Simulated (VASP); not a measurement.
# MgAl3 (I4/mmm) in VASP: notebook

Runs on MgAl3. Level: r2SCAN. Tasks: single point.

All numbers are computed with VASP 6.6.1; they aren't measurements. Logs are shortened: lines on timing, memory, paths and dates and some standing lists are left out, and cuts for length are marked.

**1. The cell of the first run**

Symmetry: I4/mmm, No. 139, tetragonal system. Conventional cell: a = 4.127 Å, b = 4.127 Å, c = 8.313 Å, α = 90.00°, β = 90.00°, γ = 90.00°. Within 3.8 Å of Mg (site symmetry 4/mmm) lie 12 Al at 2.92 to 2.93 Å. Al (site symmetry 4/mmm) has 4 Mg at 2.92 Å and 8 Al at 2.93 Å within 3.8 Å. Within 3.8 Å of Al (site symmetry -4m2) lie 8 Al at 2.92 to 2.93 Å and 4 Mg at 2.93 Å.

**2. Single point, r2SCAN**

POSCAR reads:

```
MgAl3
1.0
   -2.0634936996      2.0634936996      4.1566878046
    2.0634936996     -2.0634936996      4.1566878046
    2.0634936996      2.0634936996     -4.1566878046
Mg Al
1 3
Direct
    0.0000000000      0.0000000000      0.0000000000
    0.5000000000      0.5000000000      0.0000000000
    0.2500000000      0.7500000000      0.5000000000
    0.7500000000      0.2500000000      0.5000000000
```

INCAR.step1 reads:

```
PREC = Accurate ; ENCUT = 520
ISMEAR = 1 ; SIGMA = 0.1
LREAL = F ; LASPH = T
NELM = 80 ; NBANDS = 14
GGA = PE ; ALGO = Normal
EDIFF = 1E-4 ; LWAVE = T
LCHARG = F
```

INCAR.step2 reads:

```
PREC = Accurate ; ENCUT = 520
EDIFF = 1E-7 ; ISMEAR = 1
SIGMA = 0.1 ; LREAL = F
LASPH = T ; NELM = 80
ALGO = Normal ; ISIF = 2
LWAVE = F ; LCHARG = F
METAGGA = R2SCAN ; LMIXTAU = T
NBANDS = 14 ; ISTART = 1
```

KPOINTS reads:

```
regular mesh
0
Gamma
  8 8 8
```

Potentials or basis: VASP PAW PBE potentials, release 64 (Mg, Al).

Launch:

```
cat potpaw_PBE.64/Mg/POTCAR potpaw_PBE.64/Al/POTCAR > POTCAR
cp INCAR.step1 INCAR
mpirun -np 1 vasp_std > vasp.out
cp INCAR.step2 INCAR
mpirun -np 1 vasp_std > vasp.out
```

OUTCAR:

```text
PREC = Accurate
   ENCUT = 520
   EDIFF = 1E-7
   ISMEAR = 1
   LREAL = F
   LASPH = T
   NELM = 80
   ISIF = 2
   METAGGA = R2SCAN
   ISTART = 1

 ion  position               nearest neighbor table
   1  0.000  0.000  0.000-   2 2.92   2 2.92   2 2.92   2 2.92   4 2.93   4 2.93   3 2.93   3 2.93
                             4 2.93   3 2.93   4 2.93   3 2.93
   2  0.500  0.500  0.000-   1 2.92   1 2.92   1 2.92   1 2.92   3 2.93   3 2.93   4 2.93   4 2.93
                             4 2.93   3 2.93   4 2.93   3 2.93
   3  0.250  0.750  0.500-   4 2.92   4 2.92   4 2.92   4 2.92   1 2.93   1 2.93   2 2.93   2 2.93
                             2 2.93   1 2.93   2 2.93   1 2.93
   4  0.750  0.250  0.500-   3 2.92   3 2.92   3 2.92   3 2.92   2 2.93   2 2.93   1 2.93   1 2.93
                             2 2.93   1 2.93   2 2.93   1 2.93

  LATTYP: Found a body centered tetragonal cell.
 ALAT       =     4.1269873992
 C/A-ratio  =     2.0143932620

  Lattice vectors:

 A1 = (  -2.0634936996,   2.0634936996,   4.1566878046)
 A2 = (   2.0634936996,  -2.0634936996,   4.1566878046)
 A3 = (   2.0634936996,   2.0634936996,  -4.1566878046)

Analysis of symmetry for initial positions (statically):
=====================================================================
 Subroutine PRICEL returns:
 Original cell was already a primitive cell.

 Routine SETGRP: Setting up the symmetry group for a
 body centered tetragonal supercell.

 Subroutine GETGRP returns: Found 16 space group operations
 (whereof 16 operations were pure point group operations)
 out of a pool of 16 trial point group operations.

The static configuration has the point symmetry D_4h.

Analysis of symmetry for dynamics (positions and initial velocities):
=====================================================================
 Subroutine PRICEL returns:
 Original cell was already a primitive cell.

 Routine SETGRP: Setting up the symmetry group for a
 body centered tetragonal supercell.

 Subroutine GETGRP returns: Found 16 space group operations
 (whereof 16 operations were pure point group operations)
 out of a pool of 16 trial point group operations.

The dynamic configuration has the point symmetry D_4h.

 Subroutine INISYM returns: Found 16 space group operations
 (whereof 16 operations are pure point group operations),
 and found     1 'primitive' translations

----------------------------------------------------------------------------------------

                                     Primitive cell

  volume of cell :      70.7968

  direct lattice vectors                    reciprocal lattice vectors
    -2.063493700  2.063493700  4.156687805     0.000000000  0.242307500  0.120288081
     2.063493700 -2.063493700  4.156687805     0.242307500  0.000000000  0.120288081
     2.063493700  2.063493700 -4.156687805     0.242307500  0.242307500  0.000000000

  length of vectors
     5.078785879  5.078785879  5.078785879     0.270521990  0.270521990  0.342674553

  position of ions in fractional coordinates (direct lattice)
     0.000000000  0.000000000  0.000000000
     0.500000000  0.500000000  0.000000000
     0.250000000  0.750000000  0.500000000
     0.750000000  0.250000000  0.500000000

  ion indices of the primitive-cell ions
   primitive index   ion index
                 1           1
                 2           2
                 3           3
                 4           4

----------------------------------------------------------------------------------------

 KPOINTS: regular mesh

Automatic generation of k-mesh.
 Grid dimensions read from file:
 generate k-points for:    8    8    8

 Generating k-lattice:

  Cartesian coordinates                     Fractional coordinates (reciprocal lattice)
     0.000000000  0.030288438  0.015036010     0.125000000  0.000000000 -0.000000000
     0.030288438  0.000000000  0.015036010     0.000000000  0.125000000 -0.000000000
     0.030288438  0.030288438  0.000000000     0.000000000  0.000000000  0.125000000

  Length of vectors
     0.033815249  0.033815249  0.042834319

  Shift w.r.t. Gamma in fractional coordinates (k-lattice)
     0.000000000  0.000000000  0.000000000

 Subroutine IBZKPT returns following result:
 ===========================================

 Found     59 irreducible k-points:

 Following reciprocal coordinates:
            Coordinates               Weight
  0.000000  0.000000  0.000000      1.000000
  0.125000  0.000000  0.000000      8.000000
  0.250000  0.000000  0.000000      8.000000
  0.375000 -0.000000  0.000000      8.000000
  0.500000  0.000000  0.000000      4.000000
  0.125000  0.125000  0.000000      8.000000
[... 16 lines left out ...]
  0.250000  0.125000  0.125000     16.000000
  0.375000  0.125000  0.125000      8.000000
 [... further k-points ...]
   k-points           NKPTS =     59   k-points in BZ     NKDIM =     59   number of bands    NBANDS=     14
   number of dos      NEDOS =    301   number of ions     NIONS =      4
   total plane-waves  NPLWV =  64000
   dimension x,y,z NGX =    40 NGY =   40 NGZ =   40
   dimension x,y,z NGXF=    80 NGYF=   80 NGZF=   80
   ions per type =               1   3
   NGX,Y,Z   is equivalent  to a cutoff of  13.09, 13.09, 13.09 a.u.
   NGXF,Y,Z  is equivalent  to a cutoff of  26.19, 26.19, 26.19 a.u.
 SYSTEM =  unknown system
   PREC   = accura    normal or accurate (medium, high low for compatibility)
   ISTART =      1    job   : 0-new  1-cont  2-samecut
   ICHARG =      0    charge: 1-file 2-atom 10-const
   ISPIN  =      1    spin polarized calculation?
   LNONCOLLINEAR =      F non collinear calculations
   LSORBIT =      F    spin-orbit coupling
   LASPH  =      T    aspherical Exc in radial PAW
   ENCUT  =  520.0 eV  38.22 Ry    6.18 a.u.   9.44  9.44  9.44*2*pi/ulx,y,z
   NELM   =     80;   NELMIN=  2; NELMDL=  0     # of ELM steps
   EDIFF  = 0.1E-06   stopping-criterion for ELM
   LREAL  =      F    real-space projection
   EDIFFG = 0.1E-05   stopping-criterion for IOM
   NSW    =      0    number of steps for IOM
   IBRION =     -1    ionic relax: 0-MD 1-quasi-New 2-CG
   NFREE  =      0    steps in history (QN), initial steepest desc. (CG)
   ISIF   =      2    stress and relaxation
   ISYM   =      2    0-nonsym 1-usesym 2-fastsym
   POTIM  = 0.5000    time-step for ionic-motion
   TEBEG  =    0.0;   TEEND  =   0.0 temperature during run
   PSTRESS=    0.0 pullay stress
   NELECT =      11.0000    total number of electrons
   NUPDOWN=      -1.0000    fix difference up-down
   EMIN   =  10.00;   EMAX   =-10.00  energy-range for DOS
   EFERMI =   0.00;   METHOD = LEGACY
   ISMEAR =     1;   SIGMA  =   0.10  broadening in eV -4-tet -1-fermi 0-gaus
   EFERMI_NEDOS =   21; number of points for ismear=-14 and -15
   IALGO  =     38    algorithm
   IMIX   =      4    mixing-type and parameters
     AMIX     =   0.40;   BMIX     =  1.00
     AMIX_MAG =   1.60;   BMIX_MAG =  1.00
  volume/ion in A,a.u.               =      17.70       119.44
  Fermi-wavevector in a.u.,A,eV,Ry     =   0.880105  1.663157 10.538866  0.774585
  Thomas-Fermi vector in A             =   2.000420
   LORBIT       =      0    0 simple, 1 ext, 2 COOP (PROOUT), +10 PAW based schemes
   METAGGA = R2SCAN    functional components
   LHFCALC =     F    Hartree Fock is set to
   AEXX    =    0.0000 exact exchange contribution
   IVDW    =     0    specifies the selected vdW correction
   LEPSILON=     F    determine dielectric tensor
   LRPA    =     F    only Hartree local field effects (RPA)
 non-spin polarized calculation
 Methfessel and Paxton  Order N= 1 SIGMA  =   0.10
  energy-cutoff  :      520.00
  volume of cell :       70.80
 maximum number of plane-waves:      1943
 NGX is ok and might be reduce to    40
   NGX = 19   NGY = 19   NGZ = 19

 number of electron      11.0000000 magnetization

 Free energy of the ion-electron system (eV)
  ---------------------------------------------------
  ext. energy  EPLUGINS =         0.00000000
  ---------------------------------------------------
  free energy    TOTEN  =       -24.30119937 eV

  energy without entropy =      -24.30137335  energy(sigma->0) =      -24.30125736

 E-fermi :   6.4537     XC(G=0): -10.4586

 val. band max:        6.4200788065   @ k =  -0.3750   0.3750   0.0000
 cond. band min:       6.4641924808   @ k =   0.2500   0.1250   0.1250
 fundamental gap:      0.0441136743
 Fermi energy:         6.4537476613

 k-point     1 :       0.0000    0.0000    0.0000
  band No.  band energies     occupation
      1      -4.2849      2.00000
      2       3.9394      2.00000
      3       5.2374      2.00000
      4       5.7680      2.00000
      5       5.7680      2.00000
      6       6.6273     -0.03404
      7       6.6273     -0.03404
      8       6.9299     -0.00000
      9       7.4522     -0.00000
     10       7.6488     -0.00000
     11      10.0215      0.00000
     12      12.3558      0.00000
     13      13.0971      0.00000
     14      13.0971      0.00000

 k-point     2 :       0.1250    0.0000    0.0000
  band No.  band energies     occupation
      1      -4.1063      2.00000
      2       3.4409      2.00000
      3       4.2434      2.00000
      4       5.2969      2.00000
      5       5.6870      2.00000
      6       6.0877      2.00000
      7       7.0186     -0.00000
      8       7.4080     -0.00000
      9       8.2495     -0.00000
     10       9.1630      0.00000
     11      10.7590      0.00000
     12      10.9645      0.00000
     13      12.3924      0.00000
     14      15.0359      0.00000
[... 343 lines left out ...]
      1      -2.1331      2.00000
      2       0.6866      2.00000
      3       2.7518      2.00000
      4       3.5537      2.00000
      5       3.9121      2.00000
      6       4.8568      2.00000
      7       6.4642      0.82428
      8      10.0394      0.00000
      9      10.1837      0.00000
     10      11.7450      0.00000
     11      13.3618      0.00000
     12      13.9235      0.00000
     13      14.6964      0.00000
     14      15.1844      0.00000

 k-point    24 :       0.3750    0.1250    0.1250
  band No.  band energies     occupation
      1      -1.1506      2.00000
      2      -0.6174      2.00000
      3       3.2065      2.00000
      4       3.2556      2.00000
      5       3.5825      2.00000
      6       4.4603      2.00000
      7       7.8320     -0.00000
      8       8.2836     -0.00000
      9      11.9605      0.00000
     10      12.0271      0.00000
     11      12.5045      0.00000
     12      13.2523      0.00000
     13      15.9164      0.00000
     14      15.9904      0.00000

 [... further k-points ...]

------------------------ aborting loop because EDIFF is reached ----------------------------------------

  FORCE on cell =-STRESS in cart. coord.  units (eV):
  Direction    XX          YY          ZZ          XY          YZ          ZX
  --------------------------------------------------------------------------------------
  -------------------------------------------------------------------------------------
  Total       -0.6544301     -0.6544301     -1.0467990      0.0000000      0.0000000      0.0000000
  in kB      -14.8101746    -14.8101746    -23.6897333      0.0000000      0.0000000      0.0000000
  external PRESSURE =     -17.7700275 kB  Pullay stress =       0.0000000 kB

 VOLUME and BASIS-vectors are now :
 -----------------------------------------------------------------------------
  energy-cutoff  :      520.00
  volume of cell :       70.80
      direct lattice vectors                 reciprocal lattice vectors
    -2.063493700  2.063493700  4.156687805     0.000000000  0.242307500  0.120288081
     2.063493700 -2.063493700  4.156687805     0.242307500  0.000000000  0.120288081
     2.063493700  2.063493700 -4.156687805     0.242307500  0.242307500  0.000000000

 POSITION                                       TOTAL-FORCE (eV/Angst)
 -----------------------------------------------------------------------------------
      0.00000      0.00000      0.00000        -0.000000      0.000000      0.000000
      0.00000      0.00000      4.15669        -0.000000      0.000000      0.000000
      2.06349      0.00000      2.07834         0.000000      0.000000     -0.000000
      0.00000      2.06349      2.07834         0.000000     -0.000000      0.000000
 -----------------------------------------------------------------------------------
    total drift:                                0.000000     -0.000000     -0.000000

  FREE ENERGIE OF THE ION-ELECTRON SYSTEM (eV)
  ---------------------------------------------------
  free  energy   TOTEN  =       -24.3011993705 eV

  energy  without entropy=      -24.3013733477  energy(sigma->0) =      -24.30125736
```

Wall time 2.2 min (1 thread of Intel Xeon 6975P-C (Granite Rapids), shared host); peak memory 0.27 GiB.

What came out:

```
Free energy            : -24.3012 eV
Pressure               : -1.8 GPa
Band gap on the k mesh : zero (an odd number of electrons rules out a gap without spin polarisation)
```

Stress tensor (GPa, compression positive):
```
-1.48  0.00  0.00
 0.00 -1.48  0.00
 0.00  0.00 -2.37
```

Levels at points of the mesh, in eV from the Fermi level:
```
           k point  band 2  band 3  band 4  band 5  band 6  band 7  band 8  band 9
(0.00, 0.00, 0.00)   -2.51   -1.22   -0.69   -0.69    0.17    0.17    0.48    1.00
(0.50, 0.00, 0.00)   -7.62   -3.45   -3.40   -0.11    0.63    1.63    2.29    4.29
(0.50, 0.50, 0.00)   -6.22   -4.34   -4.32   -3.97   -2.75    1.48    2.22    3.26
(0.50, 0.50, 0.50)   -8.13   -2.36   -2.36   -1.39   -0.27    5.73    5.80    5.80
```

Caveat: the PAW data sets were made with another functional, which shifts forces and pressure a little.

(Continued in part 2 of 2.)

The gap in the log of VASP goes by the Fermi energy; the results here count the filled bands.